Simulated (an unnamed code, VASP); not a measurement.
**Cross-check of SnSe2 between VASP and the unnamed code**

One calculation is typed for both programs; each brings its own data sets. How far apart do they land? The cell is taken from a series of runs on this material, whose earlier steps may have relaxed, scaled, displaced or heated it; both programs get it as it stands.

Program: the unnamed code. Level of theory: plane waves, with VASP 6.6.1 beside it; PBEsol with D3(BJ). Results are calculated unless marked as measured.

### 1. Set-up

The structure is trigonal, space group P-3m1 (No. 164). The conventional cell has a = 3.816 Å, b = 3.816 Å, c = 6.031 Å, α = 90.00°, β = 90.00°, γ = 120.00°. Nearest to Se lie 3 Sn at 2.71 Å. Nearest to Sn lie 6 Se at 2.71 Å. Farther neighbours and most contacts between anions are not listed.

### 2. VASP: zone-centre phonons, PBEsol with D3(BJ)

Second derivatives magnify differences that forces hide, and they need a tight electronic threshold.

Lines of VASP's logs that name or quote its potential files are left out.

INCAR

```
SYSTEM = SnSe2
PREC = Accurate
ENCUT = 500
EDIFF = 1E-08
NELM = 120
ISMEAR = 0
SIGMA = 0.01
LREAL = .FALSE.
ALGO = Normal
GGA = PS
IVDW = 12
NBANDS = 19
LORBIT = 11
LWAVE = .FALSE.
LCHARG = .FALSE.
ISIF = 2
IBRION = 6
NFREE = 2
POTIM = 0.015
NSW = 1
LASPH = .TRUE.
GGA_COMPAT = .FALSE.
EFERMI = MIDGAP
KPAR = 2
```

POSCAR

```
SnSe2
1.0
    3.8155083204      0.0000000000      0.0000000000
   -1.9077541602      3.3043271338      0.0000000000
    0.0000000000      0.0000000000      6.0307448826
Se Sn
2 1
Direct
    0.3333333333      0.6666666667      0.2631106011
    0.6666666667      0.3333333333      0.7368893989
    0.0000000000      0.0000000000      0.0000000000
```

KPOINTS

```
Automatic mesh
0
Gamma
12 12 6
0 0 0
```

Potentials, in the order of the species: Se and Sn_d (PBE family, release 64).

Started as:

```bash
$ mpirun -np 2 vasp_std
```

Numbers of over 12 decimals in the logs are rounded to 6 here.

The program printed:

```text
[banner, memory and clock lines left out]
running    2 mpi-ranks, on    1 nodes
 distrk:  each k-point on    1 cores,    2 groups
 distr:  one band on    1 cores,    1 groups

 POSCAR found type information on POSCAR SeSn
 POSCAR found :  2 types and       3 ions
|                                                                             |
|               ----> ADVICE to this user running VASP <----                  |
|                                                                             |
|     You enforced a specific xc type in the INCAR file but a different       |
|     [... a line on the potential file left out ...]
|     I HOPE YOU KNOW WHAT YOU ARE DOING!                                     |
|                                                                             |

 LDA part: xc-table for (Slater+PW92), standard interpolation
 POSCAR, INCAR and KPOINTS ok, starting setup
 FFT: planning ... GRIDC
 FFT: planning ... GRID_SOFT
 FFT: planning ... GRID
 WAVECAR not read
 entering main loop
       N       E                     dE             d eps       ncg     rms          rms(c)
DAV:   1     0.198265655790E+03    0.19827E+03   -0.11978E+04  3868   0.152E+03
DAV:   2     0.901094910993E+01   -0.18925E+03   -0.18303E+03  4090   0.383E+02
DAV:   3    -0.124920036578E+02   -0.21503E+02   -0.20992E+02  4636   0.114E+02
DAV:   4    -0.132239383678E+02   -0.73193E+00   -0.73042E+00  4519   0.221E+01
DAV:   5    -0.132408050013E+02   -0.16867E-01   -0.16865E-01  5189   0.354E+00    0.497E+00
DAV:   6    -0.130083100914E+02    0.23249E+00   -0.46863E-01  5595   0.783E+00    0.316E+00
DAV:   7    -0.129831239124E+02    0.25186E-01   -0.13791E-01  4510   0.263E+00    0.911E-01
DAV:   8    -0.129812627211E+02    0.18612E-02   -0.10462E-02  4770   0.992E-01    0.256E-01
DAV:   9    -0.129812862594E+02   -0.23538E-04   -0.11333E-03  4139   0.251E-01    0.745E-02
DAV:  10    -0.129812866863E+02   -0.42680E-06   -0.93676E-05  4720   0.622E-02    0.280E-02
DAV:  11    -0.129812975050E+02   -0.10819E-04   -0.20661E-05  3980   0.261E-02    0.586E-03
DAV:  12    -0.129812976279E+02   -0.12288E-06   -0.11227E-06  5174   0.807E-03    0.463E-03
DAV:  13    -0.129812978210E+02   -0.19316E-06   -0.72778E-07  4034   0.547E-03    0.173E-03
DAV:  14    -0.129812978463E+02   -0.25223E-07   -0.34384E-08  4448   0.109E-03    0.728E-04
DAV:  15    -0.129812978454E+02    0.86948E-09   -0.69336E-09  3173   0.634E-04
   1 F= -.13982332E+02 E0= -.13982332E+02  d E =-.155818-134
[... from here on, the cycles between the ionic steps are left out ...]
   2 F= -.13981941E+02 E0= -.13981941E+02  d E =-.390228-128
   3 F= -.13981941E+02 E0= -.13981941E+02  d E =-.397210-128
   4 F= -.13981678E+02 E0= -.13981678E+02  d E =-.394322-116
   5 F= -.13981086E+02 E0= -.13981086E+02  d E =-.180055-153
   6 F= -.13981740E+02 E0= -.13981740E+02  d E =-.140523-134
   7 F= -.13981740E+02 E0= -.13981740E+02  d E =-.140218-134
   8 F= -.13980657E+02 E0= -.13980657E+02  d E =-.608395-134
 Finite differences progress:
  Degree of freedom:   4/  4
  Displacement:        1/  2
  Total:               7/  8
 bond charge predicted
       N       E                     dE             d eps       ncg     rms          rms(c)
DAV:   1    -0.129683213377E+02    0.11302E-01   -0.43642E+00  4864   0.116E+01    0.416E-01
DAV:   2    -0.129796662353E+02   -0.11345E-01   -0.13188E-01  5296   0.257E+00    0.153E-01
DAV:   3    -0.129797307760E+02   -0.64541E-04   -0.26938E-03  4496   0.424E-01    0.964E-02
DAV:   4    -0.129796472690E+02    0.83507E-04   -0.19265E-04  5427   0.104E-01    0.536E-02
DAV:   5    -0.129796228954E+02    0.24374E-04   -0.97277E-05  4336   0.723E-02    0.189E-02
DAV:   6    -0.129796228891E+02    0.63073E-08   -0.15789E-05  4696   0.219E-02    0.112E-02
DAV:   7    -0.129796231302E+02   -0.24109E-06   -0.49132E-06  4111   0.140E-02    0.234E-03
DAV:   8    -0.129796231540E+02   -0.23799E-07   -0.33233E-07  4079   0.386E-03    0.663E-04
DAV:   9    -0.129796231697E+02   -0.15672E-07   -0.23726E-08  4171   0.120E-03    0.599E-04
DAV:  10    -0.129796231794E+02   -0.97452E-08   -0.68410E-09  2188   0.534E-04
   9 F= -.13980657E+02 E0= -.13980657E+02  d E =-.606969-134
 Finite differences progress:
  Degree of freedom:   4/  4
  Displacement:        2/  2
  Total:               8/  8
```

Parts of OUTCAR (step 2):

```text
ion  position               nearest neighbor table
   1  0.333  0.667  0.263-   3 2.71   3 2.71   3 2.71
   2  0.667  0.333  0.737-   3 2.71   3 2.71   3 2.71
   3  0.000  0.000  0.000-   1 2.71   2 2.71   1 2.71   2 2.71   2 2.71   1 2.71

  LATTYP: Found a hexagonal cell.
 ALAT       =     3.8155083204
 C/A-ratio  =     1.5805875328

 Subroutine GETGRP returns: Found 12 space group operations
 (whereof 12 operations were pure point group operations)

The static configuration has the point symmetry D_3d.

 Found    100 irreducible k-points:

   k-points           NKPTS =    100   k-points in BZ     NKDIM =    100   number of bands    NBANDS=     19

   dimension x,y,z NGX =    28 NGY =   28 NGZ =   48
   dimension x,y,z NGXF=    56 NGYF=   56 NGZF=   96

   ENCUT  =  500.0 eV  36.75 Ry    6.06 a.u.   6.96  6.96 11.00*2*pi/ulx,y,z

   NELECT =      26.0000    total number of electrons

 k-points in reciprocal lattice and weights: Automatic mesh
   0.00000000  0.00000000  0.00000000       0.001
   0.08333333  0.00000000  0.00000000       0.007
   0.16666667  0.00000000  0.00000000       0.007
   0.25000000  0.00000000  0.00000000       0.007
   0.33333333  0.00000000  0.00000000       0.007
   0.41666667  0.00000000  0.00000000       0.007
   0.50000000  0.00000000  0.00000000       0.003
   0.08333333  0.08333333  0.00000000       0.007
   0.16666667  0.08333333  0.00000000       0.014
[...]
0.33333333  0.25000000  0.50000000       0.014
   0.33333333  0.33333333  0.50000000       0.002

 Edisp (eV)   -1.00103

 average (electrostatic) potential at core
       1 -53.1264       2 -53.1984       3-102.2922

 E-fermi :   4.5625

 k-point     1 :       0.0000    0.0000    0.0000
  band No.  band energies     occupation
    ...
      9       3.6614      2.00000
     10       3.6614      2.00000
     11       3.8904      2.00000
     12       3.8904      2.00000
     13       4.2519      2.00000
     14       5.1104      0.00000
     15       7.2311      0.00000
     16       8.8672      0.00000
     17       8.8672      0.00000
     18      12.3609      0.00000
    ...

 k-point     2 :       0.0833    0.0000    0.0000
  band No.  band energies     occupation
    ...
      9       2.7758      2.00000
     10       3.3136      2.00000
     11       3.4771      2.00000
     12       4.0922      2.00000
     13       4.3439      2.00000
     14       5.7918      0.00000
     15       7.6425      0.00000
     16       8.5929      0.00000
     17       8.9826      0.00000
     18      12.2986      0.00000
    ...

 k-point     3 :       0.1667    0.0000    0.0000
  band No.  band energies     occupation
    ...
      9       1.5834      2.00000
     10       2.6532      2.00000
     11       2.8225      2.00000
     12       4.2022      2.00000
     13       4.2830      2.00000
     14       6.4310      0.00000
     15       7.8728      0.00000
     16       8.8987      0.00000
     17       9.2301      0.00000
     18      11.2984      0.00000
    ...

 Edisp (eV)   -1.00103

  Total      -0.79834    -0.79834    -0.79597    -0.00000    -0.00000     0.00000
  in kB     -16.82257   -16.82257   -16.77260    -0.00000    -0.00000     0.00000
  external pressure =      -16.81 kB  Pullay stress =        0.00 kB

  energy-cutoff  :      500.00
  volume of cell :       76.03
      direct lattice vectors                 reciprocal lattice vectors
     3.815508320  0.000000000  0.000000000     0.262088277  0.151316737  0.000000000
    -1.907754160  3.304327134  0.000000000     0.000000000  0.302633474  0.000000000
     0.000000000  0.000000000  6.030744883     0.000000000  0.000000000  0.165816996

 POSITION                                       TOTAL-FORCE (eV/Angst)
 -----------------------------------------------------------------------------------
     -0.00000      2.20288      1.58675        -0.000000     -0.000000     -0.090683
      1.90775      1.10144      4.44399        -0.000000      0.000000     -0.132058
      0.00000      0.00000     -0.01500         0.000000      0.000000      0.222741
 -----------------------------------------------------------------------------------
    total drift:                                0.000000      0.000000      0.000965

  FREE ENERGIE OF THE ION-ELECTRON SYSTEM (eV)
  ---------------------------------------------------
  free  energy   TOTEN  =       -13.9806566180 eV

  energy  without entropy=      -13.9806566180  energy(sigma->0) =      -13.98065662

 Eigenvectors and eigenvalues of the dynamical matrix
 ----------------------------------------------------

   1 f  =    7.313063 THz    45.949328 2PiTHz  243.937512 cm-1    30.244383 meV
             X         Y         Z           dx          dy          dz
     -0.000000  2.202885  1.586753    -0.000000    0.000000   -0.462812
      1.907754  1.101442  4.443992    -0.000000    0.000000   -0.462812
      0.000000  0.000000  0.000000     0.000000    0.000000    0.756049

   2 f  =    5.417700 THz    34.040411 2PiTHz  180.715011 cm-1    22.405796 meV
             X         Y         Z           dx          dy          dz
     -0.000000  2.202885  1.586753     0.000000   -0.000000    0.707107
      1.907754  1.101442  4.443992     0.000000   -0.000000   -0.707107
      0.000000  0.000000  0.000000    -0.000000    0.000000    0.000000

   3 f  =    4.348611 THz    27.323127 2PiTHz  145.054039 cm-1    17.984401 meV
             X         Y         Z           dx          dy          dz
     -0.000000  2.202885  1.586753     0.462504    0.000010   -0.000000
      1.907754  1.101442  4.443992     0.462504    0.000010    0.000000
      0.000000  0.000000  0.000000    -0.756426   -0.000016    0.000000

   4 f  =    4.348611 THz    27.323127 2PiTHz  145.054039 cm-1    17.984401 meV
             X         Y         Z           dx          dy          dz
     -0.000000  2.202885  1.586753     0.000010   -0.462504   -0.000000
      1.907754  1.101442  4.443992     0.000010   -0.462504    0.000000
      0.000000  0.000000  0.000000    -0.000016    0.756426    0.000000

   5 f  =    3.666514 THz    23.037389 2PiTHz  122.301753 cm-1    15.163478 meV
             X         Y         Z           dx          dy          dz
     -0.000000  2.202885  1.586753     0.707107    0.000000   -0.000000
      1.907754  1.101442  4.443992    -0.707107   -0.000000    0.000000
      0.000000  0.000000  0.000000     0.000000   -0.000000    0.000000

   6 f  =    3.666514 THz    23.037389 2PiTHz  122.301753 cm-1    15.163478 meV
             X         Y         Z           dx          dy          dz
     -0.000000  2.202885  1.586753    -0.000000   -0.707107   -0.000000
      1.907754  1.101442  4.443992    -0.000000    0.707107    0.000000
      0.000000  0.000000  0.000000     0.000000    0.000000    0.000000

   7 f/i=    0.005462 THz     0.034318 2PiTHz    0.182187 cm-1     0.022588 meV
             X         Y         Z           dx          dy          dz
     -0.000000  2.202885  1.586753     0.000000    0.000000    0.534607
      1.907754  1.101442  4.443992     0.000000    0.000000    0.534607
      0.000000  0.000000  0.000000    -0.000000    0.000000    0.654515

   8 f/i=    0.005755 THz     0.036160 2PiTHz    0.191969 cm-1     0.023801 meV
             X         Y         Z           dx          dy          dz
     -0.000000  2.202885  1.586753    -0.105486   -0.524369    0.000000
      1.907754  1.101442  4.443992    -0.105486   -0.524369    0.000000
      0.000000  0.000000  0.000000    -0.128995   -0.641233    0.000000

   9 f/i=    0.005755 THz     0.036160 2PiTHz    0.191969 cm-1     0.023801 meV
             X         Y         Z           dx          dy          dz
     -0.000000  2.202885  1.586753     0.524369   -0.105486   -0.000000
      1.907754  1.101442  4.443992     0.524369   -0.105486    0.000000
      0.000000  0.000000  0.000000     0.641233   -0.128995    0.000000

 ELASTIC MODULI CONTR FROM IONIC RELAXATION (kBar)
 Direction    XX          YY          ZZ          XY          YZ          ZX
 --------------------------------------------------------------------------------
 XX        -137.4950   -118.2657   -332.7343      0.0000     49.9955     -0.0000
 YY        -118.2657   -137.4950   -332.7343      0.0000    -49.9955     -0.0000
 ZZ        -332.7343   -332.7343   -865.7476      0.0000     -0.0000     -0.0000
 XY           0.0000      0.0000      0.0000     -9.6147      0.0000     49.9955
 YZ          49.9955    -49.9955     -0.0000      0.0000   -259.9725     -0.0000
 ZX          -0.0000     -0.0000     -0.0000     49.9955     -0.0000   -259.9729
 --------------------------------------------------------------------------------

 total charge
# of ion       s       p       d       tot
------------------------------------------
    1        1.489   2.290   0.029   3.807
    2        1.489   2.290   0.029   3.807
    3        1.064   1.030  10.099  12.193
--------------------------------------------------
tot          4.041   5.609  10.157  19.807

[... 3 further parts left out ...]
```

CONTCAR:

```
SnSe2
   1.00000000000000
     3.8155083204000002    0.0000000000000000    0.0000000000000000
    -1.9077541602000001    3.3043271338000002    0.0000000000000000
     0.0000000000000000    0.0000000000000000    6.0307448825999996
  Se              Sn
     2     1
Direct
     0.3333333332999970    0.6666666667000030    0.2631106011000028
     0.6666666667000030    0.3333333332999970    0.7368893988999972
     0.0000000000000000    0.0000000000000000   -0.0024872549398132
```

Levels, forces or a CONTCAR printed for this step are those of its last displaced cell, not of the structure at rest.

(Continued in part 2 of 2.)

[Lines on the potential files, build, host, timing and source positions are cut from VASP's logs without a mark.]

[Logs are printed without paths, hosts, clocks, repeated set-up lines and the standing remarks that a program may print on its own settings, such as how far it seeks lower states.]

[Hosts, paths, dates, database ids (printed as entryN), source tags and the programs' standing remarks are cut or masked in the printed files.]

[VASP runs that did not converge can be left out without a line of their own.]
